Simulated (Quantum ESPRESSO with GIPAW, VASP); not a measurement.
# Shieldings of AlN, code against code

The database entry behind the starting cell differs from later determinations by our own check (inner coordinate u about 0.002 short), so it need not match the best structure at ambient conditions.

The same structure and functional (PBE) go through two programs with their own PAW files. All values are calculated, scalar-relativistic and without spin-orbit coupling, include the cores, and leave out the macroscopic shape term.

Space group P6_3mc (No. 186); atoms are numbered in the order of the file.

```xyz
4
Lattice="3.1130 0.0000 0.0000 -1.5565 2.6959 0.0000 0.0000 0.0000 4.9810" Properties=species:S:1:pos:R:3 pbc="T T T"
Al    1.5565    0.8986    2.4905
Al    0.0000    1.7973    0.0000
N     1.5565    0.8986    4.3833
N     0.0000    1.7973    1.8928
```

- VASP 6.6.1: LCHIMAG, datasets Al and N (PBE 64), 560 eV, mesh 7×7×4
- gipaw.x (a patched development version of Quantum ESPRESSO): pslibrary recipes Al n and N n, 55 Ry, mesh 10×10×6

Q: What shieldings come out, and where do the programs part?

```tsv
site	like atoms	σ VASP (ppm)	σ gipaw.x (ppm)	span VASP	span gipaw.x
Al1	2	440.0	443.1	12.1	13.2
N3	2	115.9	117.7	10.0	8.0
```

VASP and gipaw.x, which both use linear response, differ by -3.1 ppm on Al1 and by -1.8 ppm on N3, the extremes here. VASP's shape term for a sphere would add 11.8 ppm to every site.

Wall times in the study that this comes from, which may hold more runs than are used here (PBE, AlN, 4 atoms), on shared hosts:

| program | run | k-mesh | cutoff | hardware | wall time |
| --- | --- | --- | --- | --- | --- |
| Quantum ESPRESSO's pw.x | SCF | 10×10×6 | 55 Ry | 2 MPI ranks of Arm Neoverse N1 | 61 s |
| Quantum ESPRESSO's gipaw.x | NMR shieldings | 10×10×6 | 55 Ry | 2 MPI ranks of Arm Neoverse N1 | 5.9 min |
| VASP | NMR shieldings and field gradients | 7×7×4 | 560 eV | 2 MPI ranks of Intel Xeon Platinum 8375C at 2.90GHz (Ice Lake) | not given |

Each time is that of one step. Some steps read the files of earlier runs, which need not all be listed here.

[Logs are printed without paths, hosts, clocks, repeated set-up lines and the standing remarks that a program may print on its own settings, such as how far it seeks lower states.]

[Hosts, paths, dates, database ids (printed as entryN), source tags and the programs' standing remarks are cut or masked in the printed files.]

[This study's Quantum ESPRESSO runs used a patched development version (8.0dev).]
